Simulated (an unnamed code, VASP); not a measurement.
# Cu2O (Cuprite): VASP beside the unnamed code, part 2 of 2

Wanted: the spread between two codes on one cell, functional and k mesh.  The cell comes out of the VASP series on this material, whose earlier steps may have relaxed, scaled or displaced it; both programs get it as it stands.

VASP 6.6.1 and the unnamed code.

So far. Step 3 (unnamed code: single point, PBE): The run ends at a pressure of -0.69 GPa.

## (7) VASP: band structure, PBE

Level of this step: PBE, no spin polarisation; plane waves and PAW (Cu, O) (VASP).

The same cell, functional, mesh and smearing now go to VASP, with its own data sets and cutoff.

Input file INCAR:

```
SYSTEM = Cu2O
PREC = Accurate
ENCUT = 520
EDIFF = 1E-06
NELM = 100
ISMEAR = 0
SIGMA = 0.05
LREAL = .FALSE.
ALGO = Normal
GGA = PE
NBANDS = 44
LASPH = .TRUE.
LORBIT = 11
LWAVE = .FALSE.
LCHARG = .FALSE.
KPAR = 4
```

Input file POSCAR:

```
Cu2O
1.0
    4.3078385414      0.0000000000      0.0000000000
    0.0000000000      4.3078385414      0.0000000000
    0.0000000000      0.0000000000      4.3078385414
Cu O
4 2
Direct
    0.2500000000      0.2500000000      0.2500000000
    0.2500000000      0.7500000000      0.7500000000
    0.7500000000      0.7500000000      0.2500000000
    0.7500000000      0.2500000000      0.7500000000
    0.0000000000      0.0000000000      0.0000000000
    0.5000000000      0.5000000000      0.5000000000
```

Input file KPOINTS:

```
Automatic mesh
0
Gamma
5 5 5
0 0 0
```

Input file KPOINTS_OPT:

```
Line mode
16
Line-mode
Reciprocal
  0.00000000   0.00000000   0.00000000 GAMMA
  0.00000000   0.50000000   0.00000000 X

  0.00000000   0.50000000   0.00000000 X
  0.50000000   0.50000000   0.00000000 M

  0.50000000   0.50000000   0.00000000 M
  0.00000000   0.00000000   0.00000000 GAMMA

  0.00000000   0.00000000   0.00000000 GAMMA
  0.50000000   0.50000000   0.50000000 R

  0.50000000   0.50000000   0.50000000 R
  0.00000000   0.50000000   0.00000000 X

  0.50000000   0.50000000   0.00000000 M
  0.50000000   0.50000000   0.50000000 R
```

The projector-augmented-wave data sets are Cu and O (PBE family, release 64).

The run is started by

```sh
mpirun -np 4 vasp_std
```

Numbers of over 12 decimals in the logs are rounded to 6 here.

Output:

```text
[banner, memory and clock lines left out]
running    4 mpi-ranks, on    1 nodes
[...]
LDA part: xc-table for (Slater+PW92), standard interpolation
 POSCAR, INCAR and KPOINTS ok, starting setup
[...]
entering main loop
       N       E                     dE             d eps       ncg     rms          rms(c)
DAV:   1     0.550343456256E+03    0.55034E+03   -0.23590E+04   888   0.195E+03
DAV:   2     0.655912081914E+02   -0.48475E+03   -0.44690E+03   880   0.406E+02
DAV:   3    -0.277368942782E+02   -0.93328E+02   -0.87032E+02   924   0.187E+02
DAV:   4    -0.332546270233E+02   -0.55177E+01   -0.54322E+01  1176   0.550E+01
[...]
DAV:  12    -0.272866892847E+02    0.60617E-04   -0.35247E-04  1144   0.180E-01    0.126E-02
DAV:  13    -0.272866902871E+02   -0.10024E-05   -0.36661E-05  1136   0.701E-02    0.397E-03
DAV:  14    -0.272866904658E+02   -0.17865E-06   -0.48186E-06   956   0.293E-02
   1 F= -.27286690E+02 E0= -.27286690E+02  d E =-.571075E-12
 Start KPOINTS_OPT (optional k-point list driver)
k-point batch [1-10\96]
       N       E                     dE             ncg
DAV:   1     0.587547461147E+04    0.27552E+04      888
DAV:   2     0.117444546543E+04   -0.47010E+04      880
DAV:   3     0.285757808197E+03   -0.88869E+03      980
DAV:   4     0.227867791589E+03   -0.57890E+02     1160
[...]
DAV:   8     0.227009081665E+03   -0.26769E-04     1024
DAV:   9     0.227009080282E+03   -0.13834E-05      764
DAV:  10     0.227009080098E+03   -0.18391E-06      624
[...]
k-point batch [91-96\96]
       N       E                     dE             ncg
DAV:   1     0.111866408495E+05   -0.85604E+04      536
DAV:   2     0.838906538399E+04   -0.27976E+04      528
DAV:   3     0.787496165209E+04   -0.51410E+03      560
DAV:   4     0.784756209379E+04   -0.27400E+02      712
DAV:   5     0.784721189980E+04   -0.35019E+00      656
DAV:   6     0.784720395928E+04   -0.79405E-02      652
DAV:   7     0.784720363050E+04   -0.32878E-03      656
DAV:   8     0.784720361540E+04   -0.15102E-04      568
DAV:   9     0.784720361456E+04   -0.83784E-06      472
```

OUTCAR, selected parts (step 7):

```text
  Total        0.0690933      0.0690933      0.0690933     -0.0000000     -0.0000000      0.0000000
  in kB        1.3847411      1.3847411      1.3847411     -0.0000000     -0.0000000      0.0000000
  external PRESSURE =       1.3847411 kB  Pullay stress =       0.0000000 kB

 POSITION                                       TOTAL-FORCE (eV/Angst)
 -----------------------------------------------------------------------------------
      1.07696      1.07696      1.07696         0.000000      0.000000     -0.000000
      1.07696      3.23088      3.23088         0.000000      0.000000      0.000000
      3.23088      3.23088      1.07696         0.000000      0.000000      0.000000
      3.23088      1.07696      3.23088        -0.000000      0.000000     -0.000000
      0.00000      0.00000      0.00000        -0.000000     -0.000000     -0.000000
      2.15392      2.15392      2.15392        -0.000000     -0.000000     -0.000000
 -----------------------------------------------------------------------------------
    total drift:                               -0.000000      0.000000      0.000000

  FREE ENERGIE OF THE ION-ELECTRON SYSTEM (eV)
  ---------------------------------------------------
  free  energy   TOTEN  =       -27.2866904658 eV

  energy  without entropy=      -27.2866904658  energy(sigma->0) =      -27.28669047

[... 1 part as in an earlier step ...]

[... 2 further parts left out ...]
[key lines of the parts left out:]
E-fermi :   4.6334
```

The run ends at a pressure of 0.14 GPa.

## (8) Comparison

Both answers:

```csv
quantity,unnamed code,VASP,difference
pressure (GPa),-0.69,0.14,-0.83
gap over the path points (eV),0.462,0.466,-0.005
```

Levels at points of the path, from each program's valence-band top (eV; 4 filled, then empty):

```csv
k (reciprocal lattice),unnamed code,VASP
0.000 0.000 0.000,-1.48 0.00 0.00 0.00 0.46 1.33 1.33,-1.50 0.00 0.00 0.00 0.47 1.36 1.36
0.000 0.100 0.000,-1.49 -0.38 -0.02 -0.02 0.55 1.48 1.73,-1.51 -0.38 -0.02 -0.02 0.55 1.52 1.76
0.000 0.200 0.000,-1.50 -1.00 -0.09 -0.09 0.80 1.91 2.35,-1.52 -0.99 -0.09 -0.09 0.81 1.95 2.38
0.000 0.300 0.000,-1.40 -1.40 -0.20 -0.20 1.19 2.54 2.68,-1.40 -1.40 -0.20 -0.20 1.21 2.57 2.70
0.000 0.433 0.000,-1.18 -1.18 -0.35 -0.35 1.84 2.46 3.61,-1.18 -1.18 -0.34 -0.34 1.86 2.48 3.64
0.000 0.500 0.000,-1.14 -1.14 -0.37 -0.37 2.17 2.17 4.23,-1.14 -1.14 -0.37 -0.37 2.19 2.19 4.25
0.100 0.500 0.000,-1.15 -1.15 -0.40 -0.40 2.20 2.20 4.14,-1.15 -1.15 -0.40 -0.40 2.21 2.21 4.17
0.200 0.500 0.000,-1.18 -1.18 -0.47 -0.47 2.21 2.21 3.95,-1.18 -1.18 -0.47 -0.47 2.23 2.23 3.98
0.333 0.500 0.000,-1.19 -1.19 -0.57 -0.57 2.06 2.06 3.79,-1.19 -1.19 -0.57 -0.57 2.08 2.08 3.82
0.433 0.500 0.000,-1.16 -1.16 -0.61 -0.61 1.92 1.92 3.77,-1.16 -1.16 -0.61 -0.61 1.94 1.94 3.79
```

Among the levels compared (up to four filled and three empty ones at each point), filled levels agree within 19 meV and empty ones within 39 meV. The unnamed code's pressure holds a Pulay correction of 0.39 GPa; VASP's holds none.

## (9) What moves the difference

An all-electron run, which needs no data sets, serves as referee.

```csv
run,difference in gap over the path points (eV)
as above,-0.0045
The unnamed code's all-electron LAPW method,-2.0e-4
```

The further unnamed-code run took 24 s on 4 threads of Arm Neoverse V1, shared host.

## (10) Summary of results

```json
{
  "difference in gap on the k mesh (single point, PBE)": "-0.0044 eV",
  "difference in pressure (single point, PBE)": "-0.66 GPa",
  "difference in gap over the path points (band structure, PBE)": "-0.0045 eV",
  "difference in pressure (band structure, PBE)": "-0.83 GPa"
}
```

The difference in pressure is -0.83 GPa (band structure, PBE), within the 1 GPa picked in this series as the mark of a large difference. For single point, PBE: with the unnamed code's all-electron LAPW method the difference in gap on the k mesh shrinks in size, from -0.0044 to -1.8e-4 eV. The all-electron run, which needs no data set, lies 1.8e-4 eV from VASP and 0.0042 eV from the unnamed code's PAW result, so it sides with VASP. For band structure, PBE: with the unnamed code's all-electron LAPW method the difference in gap over the path points shrinks in size, from -0.0045 to -2.0e-4 eV. The all-electron run, which needs no data set, lies 2.0e-4 eV from VASP and 0.0043 eV from the unnamed code's PAW result, so it sides with VASP. How closely two codes agree says nothing of how well the functional describes the real material.

[Lines on the potential files, build, host, timing and source positions are cut from VASP's logs without a mark.]

[Logs are printed without paths, hosts, clocks, repeated set-up lines and the standing remarks that a program may print on its own settings, such as how far it seeks lower states.]

[Hosts, paths, dates, database ids (printed as entryN), source tags and the programs' standing remarks are cut or masked in the printed files.]
